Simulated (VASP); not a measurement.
# Na3In (Fm-3m) in VASP: notebook

The runs below take Na3In through single point, with r2SCAN.

Everything below comes from runs of VASP 6.6.1. Logs are shortened: lines on timing, memory, paths and dates and some standing lists are left out, and cuts for length are marked.

## (1) The cell of the first run

Symmetry: Fm-3m, No. 225, cubic system. Conventional cell: a = 7.622 Å, b = 7.622 Å, c = 7.622 Å, α = 90.00°, β = 90.00°, γ = 90.00°. Within 4.3 Å of Na (site symmetry -43m) lie 10 Na at 3.30 to 3.81 Å and 4 In at 3.30 Å. Within 4.3 Å of Na (site symmetry m-3m) lie 8 Na at 3.30 Å and 6 In at 3.81 Å. Within 4.3 Å of In (site symmetry m-3m) lie 14 Na at 3.30 to 3.81 Å.

## (2) Single point, r2SCAN

Input file POSCAR:

```
Na3In
1.0
    0.0000000000      3.8110405725      3.8110405725
    3.8110405725      0.0000000000      3.8110405725
    3.8110405725      3.8110405725      0.0000000000
Na In
3 1
Direct
    0.2500000000      0.2500000000      0.2500000000
    0.7500000000      0.7500000000      0.7500000000
    0.5000000000      0.5000000000      0.5000000000
    0.0000000000      0.0000000000      0.0000000000
```

Input file INCAR.step1:

```
SYSTEM = Na3In
PREC     = Accurate       ! precision mode
ENCUT    = 520            ! plane-wave cutoff, eV
ISMEAR   = 1              ! smearing method
SIGMA    = 0.01           ! smearing width, eV
LREAL    = .FALSE.        ! projectors in reciprocal space
LASPH    = .TRUE.         ! aspherical terms in the spheres
NELM     = 100            ! most SCF steps
NBANDS   = 25             ! bands
GGA      = PE             ! functional
ALGO     = Normal         ! electronic algorithm
EDIFF    = 1E-4           ! SCF threshold, eV
LWAVE    = .TRUE.         ! write WAVECAR
LCHARG   = .FALSE.        ! write CHGCAR
```

Input file INCAR.step2:

```
SYSTEM = Na3In
PREC     = Accurate       ! precision mode
ENCUT    = 520            ! plane-wave cutoff, eV
EDIFF    = 1E-6           ! SCF threshold, eV
ISMEAR   = 1              ! smearing method
SIGMA    = 0.01           ! smearing width, eV
LREAL    = .FALSE.        ! projectors in reciprocal space
LASPH    = .TRUE.         ! aspherical terms in the spheres
NELM     = 100            ! most SCF steps
ALGO     = Normal         ! electronic algorithm
ISIF     = 2              ! what is computed and relaxed
LWAVE    = .FALSE.        ! write WAVECAR
LCHARG   = .TRUE.         ! write CHGCAR
METAGGA  = R2SCAN         ! meta-GGA
LMIXTAU  = .TRUE.       
LELF     = .TRUE.         ! ELF
LVHAR    = .TRUE.       
NBANDS   = 25             ! bands
ISTART   = 1
```

Input file KPOINTS:

```
regular mesh
0
G
  5 5 5
  0 0 0
```

Potentials or basis: VASP PAW PBE potentials, release 64 (Na_pv, In_d).

Launch:

```bash
$ cat potpaw_PBE.64/Na_pv/POTCAR potpaw_PBE.64/In_d/POTCAR > POTCAR
$ cp INCAR.step1 INCAR
$ mpirun -np 1 vasp_std > vasp.out
$ cp INCAR.step2 INCAR
$ mpirun -np 1 vasp_std > vasp.out
```

OUTCAR:

```text
SYSTEM = Na3In
   PREC = Accurate
   ENCUT = 520
   EDIFF = 1E-6
   ISMEAR = 1
   LREAL = .FALSE.
   LASPH = .TRUE.
   NELM = 100
   ISIF = 2
   METAGGA = R2SCAN
   ISTART = 1

 ion  position               nearest neighbor table
   1  0.250  0.250  0.250-   4 3.30   4 3.30   4 3.30   4 3.30
   2  0.750  0.750  0.750-   4 3.30   4 3.30   4 3.30   4 3.30
   3  0.500  0.500  0.500-
   4  0.000  0.000  0.000-   2 3.30   2 3.30   2 3.30   1 3.30   2 3.30   1 3.30   1 3.30   1 3.30

  LATTYP: Found a face centered cubic cell.
 ALAT       =     7.6220811450

  Lattice vectors:

 A1 = (   0.0000000000,   3.8110405725,   3.8110405725)
 A2 = (   3.8110405725,   0.0000000000,   3.8110405725)
 A3 = (   3.8110405725,   3.8110405725,   0.0000000000)

Analysis of symmetry for initial positions (statically):
=====================================================================
 Subroutine PRICEL returns:
 Original cell was already a primitive cell.

 Routine SETGRP: Setting up the symmetry group for a
 face centered cubic supercell.

 Subroutine GETGRP returns: Found 48 space group operations
 (whereof 48 operations were pure point group operations)
 out of a pool of 48 trial point group operations.

The static configuration has the point symmetry O_h .

Analysis of symmetry for dynamics (positions and initial velocities):
=====================================================================
 Subroutine PRICEL returns:
 Original cell was already a primitive cell.

 Routine SETGRP: Setting up the symmetry group for a
 face centered cubic supercell.

 Subroutine GETGRP returns: Found 48 space group operations
 (whereof 48 operations were pure point group operations)
 out of a pool of 48 trial point group operations.

The dynamic configuration has the point symmetry O_h .

 Subroutine INISYM returns: Found 48 space group operations
 (whereof 48 operations are pure point group operations),
 and found     1 'primitive' translations

----------------------------------------------------------------------------------------

                                     Primitive cell

  volume of cell :     110.7033
[... 71 lines left out ...]
   ICHARG =      0    charge: 1-file 2-atom 10-const
   ISPIN  =      1    spin polarized calculation?
   LNONCOLLINEAR =      F non collinear calculations
   LSORBIT =      F    spin-orbit coupling
   LASPH  =      T    aspherical Exc in radial PAW
   ENCUT  =  520.0 eV  38.22 Ry    6.18 a.u.  10.02 10.02 10.02*2*pi/ulx,y,z
   NELM   =    100;   NELMIN=  2; NELMDL=  0     # of ELM steps
   EDIFF  = 0.1E-05   stopping-criterion for ELM
   LREAL  =      F    real-space projection
   EDIFFG = 0.1E-04   stopping-criterion for IOM
   NSW    =      0    number of steps for IOM
   IBRION =     -1    ionic relax: 0-MD 1-quasi-New 2-CG
   NFREE  =      0    steps in history (QN), initial steepest desc. (CG)
   ISIF   =      2    stress and relaxation
   ISYM   =      2    0-nonsym 1-usesym 2-fastsym
   POTIM  = 0.5000    time-step for ionic-motion
   TEBEG  =    0.0;   TEEND  =   0.0 temperature during run
   PSTRESS=    0.0 pullay stress
   NELECT =      34.0000    total number of electrons
   NUPDOWN=      -1.0000    fix difference up-down
   EMIN   =  10.00;   EMAX   =-10.00  energy-range for DOS
   EFERMI =   0.00;   METHOD = LEGACY
   ISMEAR =     1;   SIGMA  =   0.01  broadening in eV -4-tet -1-fermi 0-gaus
   EFERMI_NEDOS =   21; number of points for ismear=-14 and -15
   IALGO  =     38    algorithm
   IMIX   =      4    mixing-type and parameters
     AMIX     =   0.40;   BMIX     =  1.00
     AMIX_MAG =   1.60;   BMIX_MAG =  1.00
  volume/ion in A,a.u.               =      27.68       186.77
  Fermi-wavevector in a.u.,A,eV,Ry     =   1.104539  2.087275 16.599183  1.220006
  Thomas-Fermi vector in A             =   2.241013
   LORBIT       =      0    0 simple, 1 ext, 2 COOP (PROOUT), +10 PAW based schemes
   METAGGA = R2SCAN    functional components
   LHFCALC =     F    Hartree Fock is set to
   AEXX    =    0.0000 exact exchange contribution
   IVDW    =     0    specifies the selected vdW correction
   LEPSILON=     F    determine dielectric tensor
   LRPA    =     F    only Hartree local field effects (RPA)
 non-spin polarized calculation
 Methfessel and Paxton  Order N= 1 SIGMA  =   0.01
  energy-cutoff  :      520.00
  volume of cell :      110.70
 maximum number of plane-waves:      2992
   NGX = 21   NGY = 21   NGZ = 21

 number of electron      33.9999976 magnetization

 Free energy of the ion-electron system (eV)
  ---------------------------------------------------
  ext. energy  EPLUGINS =         0.00000000
  ---------------------------------------------------
  free energy    TOTEN  =       -33.60269358 eV

  energy without entropy =      -33.60235164  energy(sigma->0) =      -33.60257960

 E-fermi :   2.2428     XC(G=0):  -8.5269

 val. band max:        2.2239109703   @ k =  -0.4000   0.4000   0.0000
 cond. band min:       2.2459613079   @ k =   0.4000   0.2000   0.0000
 fundamental gap:      0.0220503377
 Fermi energy:         2.2427664181

 k-point     1 :       0.0000    0.0000    0.0000
  band No.  band energies     occupation
      1     -23.5578      2.00000
      2     -23.5574      2.00000
      3     -23.5574      2.00000
      4     -23.0874      2.00000
      5     -23.0870      2.00000
      6     -23.0870      2.00000
[... 269 lines left out ...]
     24       9.3336      0.00000
     25      10.8259      0.00000

------------------------ aborting loop because EDIFF is reached ----------------------------------------

  FORCE on cell =-STRESS in cart. coord.  units (eV):
  Direction    XX          YY          ZZ          XY          YZ          ZX
  --------------------------------------------------------------------------------------
  -------------------------------------------------------------------------------------
  Total        0.6080984      0.6080984      0.6080984      0.0000000      0.0000000     -0.0000000
  in kB        8.8008322      8.8008322      8.8008322      0.0000000      0.0000000     -0.0000000
  external PRESSURE =       8.8008322 kB  Pullay stress =       0.0000000 kB

 VOLUME and BASIS-vectors are now :
 -----------------------------------------------------------------------------
  energy-cutoff  :      520.00
  volume of cell :      110.70
      direct lattice vectors                 reciprocal lattice vectors
     0.000000000  3.811040573  3.811040573    -0.131197764  0.131197764  0.131197764
     3.811040573  0.000000000  3.811040573     0.131197764 -0.131197764  0.131197764
     3.811040573  3.811040573  0.000000000     0.131197764  0.131197764 -0.131197764

 POSITION                                       TOTAL-FORCE (eV/Angst)
 -----------------------------------------------------------------------------------
      1.90552      1.90552      1.90552        -0.000000     -0.000000      0.000000
      5.71656      5.71656      5.71656         0.000000      0.000000     -0.000000
      3.81104      3.81104      3.81104        -0.000000     -0.000000     -0.000000
      0.00000      0.00000      0.00000        -0.000000     -0.000000     -0.000000
 -----------------------------------------------------------------------------------
    total drift:                               -0.000000      0.000000      0.000000

  FREE ENERGIE OF THE ION-ELECTRON SYSTEM (eV)
  ---------------------------------------------------
  free  energy   TOTEN  =       -33.6026935834 eV

  energy  without entropy=      -33.6023516429  energy(sigma->0) =      -33.60257960
```

OUTCAR.step1:

```text
SYSTEM = Na3In
   PREC = Accurate
   ENCUT = 520
   ISMEAR = 1
   LREAL = .FALSE.
   LASPH = .TRUE.
[... 491 lines left out ...]
      5.71656      5.71656      5.71656         0.000000      0.000000     -0.000000
      3.81104      3.81104      3.81104         0.000000      0.000000      0.000000
      0.00000      0.00000      0.00000         0.000000      0.000000      0.000000
 -----------------------------------------------------------------------------------
    total drift:                               -0.000000      0.000000      0.000000

  FREE ENERGIE OF THE ION-ELECTRON SYSTEM (eV)
  ---------------------------------------------------
  free  energy   TOTEN  =        -6.6970422900 eV

  energy  without entropy=       -6.6966462892  energy(sigma->0) =       -6.69691029
```

OSZICAR.step1:

```text
N       E                     dE             d eps       ncg     rms          rms(c)
DAV:   1     0.318436179634E+03    0.31844E+03   -0.17361E+04   500   0.156E+03
DAV:   2     0.151076369778E+02   -0.30333E+03   -0.29764E+03   500   0.425E+02
DAV:   3    -0.616507018911E+01   -0.21273E+02   -0.21181E+02   630   0.134E+02
DAV:   4    -0.672582731365E+01   -0.56076E+00   -0.56050E+00   548   0.238E+01
DAV:   5    -0.675272054043E+01   -0.26893E-01   -0.26892E-01   741   0.458E+00    0.181E+00
DAV:   6    -0.671377575707E+01    0.38945E-01   -0.39491E-02   658   0.345E+00    0.950E-01
DAV:   7    -0.669694882541E+01    0.16827E-01   -0.40478E-02   630   0.219E+00    0.232E-01
DAV:   8    -0.669704437734E+01   -0.95552E-04   -0.53489E-03   600   0.742E-01    0.646E-02
DAV:   9    -0.669704228997E+01    0.20874E-05   -0.50171E-04   531   0.214E-01
   1 F= -.66970423E+01 E0= -.66969103E+01  d E =-.396001E-03
```

It took 3 min on 1 thread of Intel Xeon 8259CL, shared host; peak memory 0.27 GiB.

Results:

```yaml
Free_energy: -33.6027 eV
Pressure: 0.9 GPa
Band_gap_on_the_k_mesh: zero (band 17 reaches 3.55 eV, above the bottom of band 18 at 1.84 eV)
```

Caveat: the PAW data sets were made with another functional, which shifts forces and pressure a little; spin-orbit coupling is left out, which moves the levels of the heavy elements.

## (3) Single point, r2SCAN

This run uses another cell than the first one, of 28.26 Å³/atom, 1.021 times its volume.

Input file POSCAR:

```
Na3In
1.0
    0.0000000000      3.8378797707      3.8378797707
    3.8378797707      0.0000000000      3.8378797707
    3.8378797707      3.8378797707      0.0000000000
Na In
3 1
Direct
    0.2500000000      0.2500000000      0.2500000000
    0.7500000000      0.7500000000      0.7500000000
    0.5000000000      0.5000000000      0.5000000000
    0.0000000000      0.0000000000      0.0000000000
```

Input file INCAR.step1:

```
SYSTEM = Na3In
PREC = Accurate
ENCUT = 520
ISMEAR = 1
SIGMA = 0.01
LREAL = .FALSE.
LASPH = .TRUE.
NELM = 100
NBANDS = 25
GGA = PE
ALGO = Normal
EDIFF = 1E-4
LWAVE = .TRUE.
LCHARG = .FALSE.
```

Input file INCAR.step2:

```
SYSTEM = Na3In
PREC = Accurate
ENCUT = 520
EDIFF = 1E-6
ISMEAR = 1
SIGMA = 0.01
LREAL = .FALSE.
LASPH = .TRUE.
NELM = 100
ALGO = Normal
ISIF = 2
LWAVE = .FALSE.
LCHARG = .FALSE.
METAGGA = R2SCAN
LMIXTAU = .TRUE.
NBANDS = 25
ISTART = 1
```

Input file KPOINTS:

```
Automatic mesh
0
G
  5 5 5
  0 0 0
```

Potentials or basis: VASP PAW PBE potentials, release 64 (Na_pv, In_d).

Launch:

```bash
$ cat potpaw_PBE.64/Na_pv/POTCAR potpaw_PBE.64/In_d/POTCAR > POTCAR
$ cp INCAR.step1 INCAR
$ mpirun -np 1 vasp_std > vasp.out
$ cp INCAR.step2 INCAR
$ mpirun -np 1 vasp_std > vasp.out
```

It took 3.3 min on 1 thread of Intel Xeon 8259CL, shared host; peak memory 0.27 GiB.

It converged, with:

* Free energy: -33.6122 eV
* Pressure: 0.5 GPa
* Band gap on the k mesh: zero (band 17 reaches 3.43 eV, above the bottom of band 18 at 1.75 eV)

Levels at points of the mesh, in eV from the Fermi level:
| k point | band 13 | band 14 | band 15 | band 16 | band 17 | band 18 | band 19 | band 20 |
| --- | --- | --- | --- | --- | --- | --- | --- | --- |
| (0.00, 0.00, 0.00) | -14.66 | -14.66 | -6.15 | 1.30 | 1.30 | 1.30 | 2.11 | 3.85 |

Caveat: the PAW data sets were made with another functional, which shifts forces and pressure a little; spin-orbit coupling is left out, which moves the levels of the heavy elements.

## (4) Single point, r2SCAN

This run uses another cell than the first one, of 28.85 Å³/atom, 1.043 times its volume.

Input file POSCAR:

```
Na3In
1.0
    0.0000000000      3.8643487435      3.8643487435
    3.8643487435      0.0000000000      3.8643487435
    3.8643487435      3.8643487435      0.0000000000
Na In
3 1
Direct
    0.2500000000      0.2500000000      0.2500000000
    0.7500000000      0.7500000000      0.7500000000
    0.5000000000      0.5000000000      0.5000000000
    0.0000000000      0.0000000000      0.0000000000
```

Input file INCAR.step1:

```
SYSTEM = Na3In
  PREC = Accurate
  ENCUT = 520
  ISMEAR = 1
  SIGMA = 0.01
  LREAL = .False.
  LASPH = .True.
  NELM = 60
  NBANDS = 25
  GGA = PE
  ALGO = Normal
  EDIFF = 1E-4
  LWAVE = .True.
  LCHARG = .False.
```

Input file INCAR.step2:

```
SYSTEM = Na3In
  PREC = Accurate
  ENCUT = 520
  EDIFF = 1E-7
  ISMEAR = 1
  SIGMA = 0.01
  LREAL = .False.
  LASPH = .True.
  NELM = 60
  ALGO = Normal
  ISIF = 2
  LWAVE = .False.
  LCHARG = .True.
  METAGGA = R2SCAN
  LMIXTAU = .True.
  LELF = .True.
  LVHAR = .True.
  NBANDS = 25
  ISTART = 1
```

Input file KPOINTS:

```
Automatic mesh
0
Gamma
  5 5 5
  0 0 0
```

Potentials or basis: VASP PAW PBE potentials, release 64 (Na_pv, In_d).

Launch:

```bash
$ cat potpaw_PBE.64/Na_pv/POTCAR potpaw_PBE.64/In_d/POTCAR > POTCAR
$ cp INCAR.step1 INCAR
$ mpirun -np 1 vasp_std > vasp.out
$ cp INCAR.step2 INCAR
$ mpirun -np 1 vasp_std > vasp.out
```

OUTCAR:

```text
SYSTEM = Na3In
   PREC = Accurate
   ENCUT = 520
   EDIFF = 1E-7
   ISMEAR = 1
   LREAL = .False.
   LASPH = .True.
   NELM = 60
   ISIF = 2
   METAGGA = R2SCAN
   ISTART = 1

 ion  position               nearest neighbor table
   1  0.250  0.250  0.250-   4 3.35   4 3.35   4 3.35   4 3.35
   2  0.750  0.750  0.750-   4 3.35   4 3.35   4 3.35   4 3.35
   3  0.500  0.500  0.500-
   4  0.000  0.000  0.000-   2 3.35   2 3.35   2 3.35   1 3.35   2 3.35   1 3.35   1 3.35   1 3.35

  LATTYP: Found a face centered cubic cell.
 ALAT       =     7.7286974870

  Lattice vectors:

 A1 = (   0.0000000000,   3.8643487435,   3.8643487435)
 A2 = (   3.8643487435,   0.0000000000,   3.8643487435)
 A3 = (   3.8643487435,   3.8643487435,   0.0000000000)

Analysis of symmetry for initial positions (statically):
=====================================================================
 Subroutine PRICEL returns:
 Original cell was already a primitive cell.
[... 155 lines left out ...]
  ---------------------------------------------------
  free energy    TOTEN  =       -33.61704708 eV

  energy without entropy =      -33.61678347  energy(sigma->0) =      -33.61695921

 E-fermi :   2.0380     XC(G=0):  -8.3733

 val. band max:        2.0271220370   @ k =  -0.4000   0.4000   0.0000
 cond. band min:       2.0412943833   @ k =   0.4000   0.2000   0.0000
 fundamental gap:      0.0141723463
 Fermi energy:         2.0379552116

 k-point     1 :       0.0000    0.0000    0.0000
  band No.  band energies     occupation
      1     -23.7902      2.00000
      2     -23.7898      2.00000
      3     -23.7898      2.00000
      4     -23.3303      2.00000
      5     -23.3299      2.00000
      6     -23.3299      2.00000
[... 269 lines left out ...]
     24       8.9225      0.00000
     25      10.4222      0.00000

------------------------ aborting loop because EDIFF is reached ----------------------------------------

  FORCE on cell =-STRESS in cart. coord.  units (eV):
  Direction    XX          YY          ZZ          XY          YZ          ZX
  --------------------------------------------------------------------------------------
  -------------------------------------------------------------------------------------
  Total        0.1228323      0.1228323      0.1228323     -0.0000000      0.0000000     -0.0000000
  in kB        1.7051560      1.7051560      1.7051560     -0.0000000      0.0000000     -0.0000000
  external PRESSURE =       1.7051560 kB  Pullay stress =       0.0000000 kB

 VOLUME and BASIS-vectors are now :
 -----------------------------------------------------------------------------
  energy-cutoff  :      520.00
  volume of cell :      115.41
      direct lattice vectors                 reciprocal lattice vectors
     0.000000000  3.864348743  3.864348743    -0.129387908  0.129387908  0.129387908
     3.864348743  0.000000000  3.864348743     0.129387908 -0.129387908  0.129387908
     3.864348743  3.864348743  0.000000000     0.129387908  0.129387908 -0.129387908

 POSITION                                       TOTAL-FORCE (eV/Angst)
 -----------------------------------------------------------------------------------
      1.93217      1.93217      1.93217        -0.000000     -0.000000     -0.000000
      5.79652      5.79652      5.79652         0.000000      0.000000      0.000000
      3.86435      3.86435      3.86435         0.000000     -0.000000      0.000000
      0.00000      0.00000      0.00000         0.000000     -0.000000      0.000000
 -----------------------------------------------------------------------------------
    total drift:                               -0.000000     -0.000000      0.000000

  FREE ENERGIE OF THE ION-ELECTRON SYSTEM (eV)
  ---------------------------------------------------
  free  energy   TOTEN  =       -33.6170470834 eV

  energy  without entropy=      -33.6167834714  energy(sigma->0) =      -33.61695921
```

OUTCAR.step1:

```text
SYSTEM = Na3In
   PREC = Accurate
   ENCUT = 520
   ISMEAR = 1
   LREAL = .False.
   LASPH = .True.
[... 492 lines left out ...]
      5.79652      5.79652      5.79652        -0.000000     -0.000000     -0.000000
      3.86435      3.86435      3.86435         0.000000     -0.000000      0.000000
      0.00000      0.00000      0.00000         0.000000     -0.000000      0.000000
 -----------------------------------------------------------------------------------
    total drift:                               -0.000000     -0.000000      0.000000

  FREE ENERGIE OF THE ION-ELECTRON SYSTEM (eV)
  ---------------------------------------------------
  free  energy   TOTEN  =        -6.7290081589 eV

  energy  without entropy=       -6.7286120656  energy(sigma->0) =       -6.72887613
```

OSZICAR.step1:

```text
N       E                     dE             d eps       ncg     rms          rms(c)
DAV:   1     0.313449925491E+03    0.31345E+03   -0.17294E+04   500   0.152E+03
DAV:   2     0.153537181442E+02   -0.29810E+03   -0.29360E+03   508   0.418E+02
DAV:   3    -0.615952159736E+01   -0.21513E+02   -0.21376E+02   610   0.134E+02
DAV:   4    -0.675275315373E+01   -0.59323E+00   -0.59294E+00   586   0.240E+01
DAV:   5    -0.678117750412E+01   -0.28424E-01   -0.28423E-01   734   0.460E+00    0.175E+00
DAV:   6    -0.674444401171E+01    0.36733E-01   -0.37988E-02   635   0.335E+00    0.902E-01
DAV:   7    -0.672893600227E+01    0.15508E-01   -0.36004E-02   633   0.197E+00    0.233E-01
DAV:   8    -0.672899289935E+01   -0.56897E-04   -0.44571E-03   593   0.616E-01    0.707E-02
DAV:   9    -0.672900815892E+01   -0.15260E-04   -0.26193E-04   472   0.134E-01
   1 F= -.67290082E+01 E0= -.67288761E+01  d E =-.396093E-03
```

It took 4.6 min on 1 thread of Intel Xeon 8259CL, shared host; peak memory 0.29 GiB.

What came out:

- Free energy: -33.6170 eV
- Pressure: 0.2 GPa
- Band gap on the k mesh: zero (band 17 reaches 3.32 eV, above the bottom of band 18 at 1.65 eV)

Caveat: the PAW data sets were made with another functional, which shifts forces and pressure a little; spin-orbit coupling is left out, which moves the levels of the heavy elements.

(Part 1 of 2 ends here.)
